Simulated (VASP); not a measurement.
# Ta18N18F (a cell with a defect) in VASP: notebook, part 2 of 2

VASP 6.6.1. The steps go on from the part before.

**3. Single point, PBEsol**

File INCAR:

```
PREC     = Accurate       # precision mode
ENCUT    = 520            # plane-wave cutoff, eV
EDIFF    = 1E-7           # SCF threshold, eV
ISMEAR   = 1              # smearing method
SIGMA    = 0.1            # smearing width, eV
LREAL    = Auto         
LASPH    = T              # aspherical terms in the spheres
NELM     = 60             # most SCF steps
ALGO     = Normal         # electronic algorithm
ISIF     = 2              # what is computed and relaxed
LWAVE    = F              # write WAVECAR
LCHARG   = T              # write CHGCAR
GGA      = PS             # functional
LELF     = T              # ELF
LVHAR    = T            
NBANDS   = 172            # bands
```

File KPOINTS:

```
regular mesh
0
Gamma
  2 2 3
```

File POSCAR:

```
Ta18N18F
1.0
    7.7675072900      4.4845723700      0.0000000000
   -7.7675072400      4.4845724600      0.0000000000
    0.0000000000      0.0000000000      5.7917586500
Ta N F
18 18 1
Direct
   -0.0106912193      0.0115452581     -0.0371716111
    0.3331196054      0.6677354527     -0.0021478796
    0.6662512215      0.3346076340      0.0003708718
    0.0028386424      0.6625280179      0.2501364590
    0.3403873502      0.3419086899      0.2501383582
    0.6667893809      0.0006983421      0.2501371496
    0.0001564113      0.3340667534      0.2501373223
    0.3383266775     -0.0019846864      0.2501366316
    0.6589481418      0.6604688399      0.2501381856
   -0.0106877433      0.0115417821      0.5374179395
    0.3331175237      0.6677386494      0.5024237327
    0.6662495457      0.3346035122      0.4999305349
   -0.0002025569      0.6635886493      0.7501443452
    0.3338023209      0.3344092102      0.7501393381
    0.6654766492     -0.0008797257      0.7501357122
    0.0017347964      0.3353800599      0.7501353669
    0.3372663334      0.0010566715      0.7501443452
    0.6664475743      0.6670536933      0.7501396834
    0.1341838131      0.8666699031     -0.0276038781
    0.4640886115      0.5367677872     -0.0046181137
    0.7979480732      0.2029078862     -0.0018524598
    0.0707562158      0.5350663081      0.0012928716
    0.4026680043      0.2019133823      0.0023785522
    0.7325794859      0.8659341137      0.0020905567
    0.1349203219      0.2682759757      0.0020903841
    0.4657895969      0.9300986618      0.0012930442
    0.7989433178      0.5981892133      0.0023785522
    0.1341914089      0.8666623073      0.5278795587
    0.4640874827      0.5367693619      0.5048962114
    0.7979485456      0.2029062988      0.5021262411
    0.0707522100      0.5350638472      0.4989843629
    0.4026668469      0.2019111949      0.4979002362
    0.7325822838      0.8659317619      0.4981825339
    0.1349226266      0.2682730020      0.4981827066
    0.4657923922      0.9301030020      0.4989845356
    0.7989433914      0.5981873558      0.4979000636
    0.0521276156     -0.0512798191      0.2501197110
```

Potentials or basis: VASP PAW PBE potentials, release 64 (Ta_pv, N, F).

Command:

```
$ cat potpaw_PBE.64/Ta_pv/POTCAR potpaw_PBE.64/N/POTCAR potpaw_PBE.64/F/POTCAR > POTCAR
$ mpirun -np 1 vasp_std > vasp.out
```

Wall time 26 min (1 thread of Intel Xeon 8481C, shared host); peak memory 0.75 GiB.

It converged, with:

* Free energy: -427.5422 eV
* Pressure: 9.7 GPa
* Largest force: 0.117 eV/Å
* Band gap on the k mesh: zero (an odd number of electrons rules out a gap without spin polarisation)

Forces in eV/Å, atoms in the order of the input:
```
Ta  -0.007  0.001 -0.112
Ta   0.000  0.000  0.012
Ta  -0.010  0.000  0.008
Ta  -0.021  0.044  0.000
Ta   0.002 -0.008  0.000
Ta   0.005 -0.001  0.000
Ta   0.007  0.001  0.000
Ta  -0.020 -0.043  0.001
Ta   0.002  0.006  0.000
Ta  -0.007  0.001  0.114
Ta   0.001  0.000 -0.012
Ta  -0.010  0.001 -0.009
Ta   0.004 -0.026 -0.001
Ta   0.001  0.004  0.000
Ta   0.010 -0.003  0.000
Ta   0.009  0.003  0.000
Ta   0.003  0.028 -0.001
Ta   0.001 -0.005  0.000
N   -0.031  0.000  0.045
N   -0.005  0.000  0.003
N   -0.001  0.000 -0.001
N    0.004 -0.002  0.003
N   -0.009 -0.010  0.004
N    0.004 -0.018  0.010
N    0.004  0.018  0.010
N    0.004  0.001  0.003
N   -0.010  0.010  0.004
N   -0.034  0.000 -0.047
N   -0.005  0.000 -0.003
N   -0.001  0.000  0.002
N    0.004 -0.001 -0.003
N   -0.009 -0.010 -0.003
N    0.003 -0.018 -0.010
N    0.003  0.018 -0.010
N    0.004  0.001 -0.003
N   -0.010  0.009 -0.003
F    0.117  0.000  0.002
```

Stress tensor (GPa, compression positive):
```
 6.74  0.00  0.00
 0.00  7.00  0.00
 0.00  0.00 15.27
```

Levels at points of the mesh, in eV from the Fermi level:
```
           k point  band 145  band 146  band 147  band 148  band 149  band 150
(0.00, 0.00, 0.00)     -1.12     -0.93     -0.40     -0.32      0.75      0.80
(0.50, 0.00, 0.00)     -1.35     -0.52     -0.22      0.19      0.57      0.85
(0.00, 0.50, 0.00)     -1.35     -0.52     -0.22      0.19      0.57      0.85
(0.50, 0.50, 0.00)     -1.25     -0.44     -0.37      0.12      0.75      0.92
```

Caveat: the k points lie up to 0.40 Å⁻¹ apart, too coarse for converged energies and pressures of a metal; the PAW data sets were made with another functional, which shifts forces and pressure a little; spin-orbit coupling is left out, which moves the levels of the heavy elements; an odd number of electrons without spin polarisation forces a metal; a magnetic or distorted state may lie lower.

**4. Single point, PBEsol**

File INCAR:

```
SYSTEM = Ta18N18F
PREC     = Accurate       ! precision mode
ENCUT    = 520            ! plane-wave cutoff, eV
EDIFF    = 1E-6           ! SCF threshold, eV
ISMEAR   = 1              ! smearing method
SIGMA    = 0.1            ! smearing width, eV
LREAL    = Auto         
LASPH    = .True.         ! aspherical terms in the spheres
NELM     = 80             ! most SCF steps
ALGO     = Normal         ! electronic algorithm
ISIF     = 2              ! what is computed and relaxed
LWAVE    = .False.        ! write WAVECAR
LCHARG   = .False.        ! write CHGCAR
GGA      = PS             ! functional
NBANDS   = 172            ! bands
LUSENCCL = .False.
```

File KPOINTS:

```
regular mesh
0
Gamma
  3 3 4
  0 0 0
```

File POSCAR:

```
Ta18N18F
1.0
    7.7675072900      4.4845723700      0.0000000000
   -7.7675072400      4.4845724600      0.0000000000
    0.0000000000      0.0000000000      5.7917586500
Ta N F
18 18 1
Direct
   -0.0132756300     -0.0061115500     -0.0159167000
    0.3322763700      0.6666605100     -0.0006889900
    0.6691602100      0.3351130300     -0.0004459800
    0.0008603500      0.6685068900      0.2501414500
    0.3450649800      0.3488992200      0.2501284500
    0.6677172100     -0.0000448400      0.2501364300
    0.0008618900      0.3333848100      0.2501435000
    0.3450722700     -0.0027991900      0.2501436700
    0.6677171900      0.6687835100      0.2501408600
   -0.0132734500     -0.0061342800      0.5162549100
    0.3322981700      0.6666602000      0.5009103100
    0.6691415900      0.3350702400      0.5007044900
    0.0000849700      0.6660487800      0.7501433300
    0.3339517000      0.3335788800      0.7501408000
    0.6658160100      0.0001698200      0.7501455400
    0.0000720500      0.3350701100      0.7501458000
    0.3339611600      0.0014109900      0.7501506100
    0.6658119500      0.6666660000      0.7501417000
    0.1288718100      0.8668378100     -0.0055668400
    0.4654187700      0.5374925500     -0.0019099700
    0.7985031200      0.2017457000     -0.0000180500
    0.0700926300      0.5355682200      0.0013246700
    0.4090222800      0.2050292900      0.0024630500
    0.7296612400      0.8653432900     -0.0003289000
    0.1288730700      0.2630857700     -0.0055614900
    0.4654297300      0.9289708000     -0.0018934600
    0.7985165000      0.5978148800     -0.0000116700
    0.1288783300      0.8668179800      0.5058596500
    0.4654313300      0.5374817500      0.5021600900
    0.7985120800      0.2017298600      0.5003111400
    0.0700986100      0.5355618500      0.4989044400
    0.4090048200      0.2050168400      0.4978587200
    0.7296578000      0.8653355000      0.5006243300
    0.1288609700      0.2630695100      0.5058845700
    0.4654361300      0.9289769900      0.5021697100
    0.7985081700      0.5977869100      0.5003280200
    0.1635037300      0.0822700400      0.2501574800
```

Command:

```
$ cat potpaw_PBE.64/Ta_pv/POTCAR potpaw_PBE.64/N/POTCAR potpaw_PBE.64/F/POTCAR > POTCAR
$ mpirun -np 1 vasp_std > vasp.out
```

Run time: 9.8 min. Hardware: 1 × NVIDIA H100 80GB with 1 thread of AMD EPYC 7R13 (Zen 3), shared host; peak memory 2 GiB.

It converged, with:

| Property | Result |
| --- | --- |
| Free energy | -431.3388 eV |
| Pressure | 6.3 GPa |
| Largest force | 0.205 eV/Å |
| Band gap on the k mesh | zero (an odd number of electrons rules out a gap without spin polarisation) |

Forces on the atoms (eV/Å):
```
Ta   0.034  0.054 -0.195
Ta   0.003  0.005 -0.132
Ta   0.008  0.007 -0.142
Ta   0.074 -0.032  0.001
Ta  -0.012  0.000  0.002
Ta   0.053 -0.008  0.001
Ta  -0.066  0.048 -0.001
Ta   0.006 -0.011  0.000
Ta  -0.034  0.042  0.000
Ta   0.031  0.055  0.191
Ta  -0.001  0.002  0.135
Ta   0.004  0.012  0.145
Ta   0.003 -0.058 -0.001
Ta   0.102 -0.060  0.000
Ta  -0.090 -0.056 -0.001
Ta  -0.050 -0.027 -0.001
Ta  -0.103  0.058 -0.001
Ta  -0.005 -0.105 -0.001
N   -0.035 -0.013  0.022
N   -0.016  0.021  0.027
N   -0.030  0.009 -0.015
N    0.015  0.026 -0.025
N    0.007  0.013  0.031
N    0.013  0.022 -0.007
N    0.007 -0.038  0.021
N    0.026 -0.005  0.025
N    0.022 -0.022 -0.016
N   -0.038 -0.012 -0.021
N   -0.018  0.020 -0.025
N   -0.032  0.008  0.014
N    0.015  0.027  0.029
N    0.008  0.014 -0.035
N    0.013  0.023  0.007
N    0.008 -0.037 -0.023
N    0.027 -0.005 -0.025
N    0.022 -0.022  0.013
F    0.028  0.047  0.001
```

Stress tensor (GPa, compression positive):
```
5.88 0.96 0.00
0.96 6.99 0.00
0.00 0.00 6.06
```

Levels at points of the mesh, in eV from the Fermi level:
```
           k point  band 144  band 145  band 146  band 147  band 148  band 149  band 150  band 151
(0.00, 0.00, 0.00)     -1.89     -1.65     -1.28     -1.10     -0.10      0.34      0.66      1.10
(0.00, 0.00, 0.50)     -1.89     -1.82     -1.36     -1.32      0.21      0.26      0.76      0.85
```

Caveat: the PAW data sets were made with another functional, which shifts forces and pressure a little; spin-orbit coupling is left out, which moves the levels of the heavy elements; an odd number of electrons without spin polarisation forces a metal; a magnetic or distorted state may lie lower.

**5. Overview**

```tsv
cell	k mesh	gap on the mesh (eV)	pressure (GPa)	largest force (eV/Å)
as given, atomic positions A	2 × 2 × 3	none	6.3	0.07
as given, atomic positions B	2 × 2 × 3	none	9.7	0.12
as given, atomic positions A	3 × 3 × 4	none	6.3	0.20
```

Alike in all rows: task single point; level PBEsol; potentials or basis VASP PAW PBE potentials, release 64 (Ta_pv, N, F); no spin polarisation; cutoff (eV) 520; smearing methfessel-paxton 0.1 eV.

Caveats: some runs use coarse meshes; the PAW data sets were made with another functional, which shifts forces and pressure a little; spin-orbit coupling is left out, which moves the levels of the heavy elements; an odd number of electrons without spin polarisation forces a metal; a magnetic or distorted state may lie lower.

Total energies depend on the potentials used, so only differences within one code and one set of settings carry meaning.
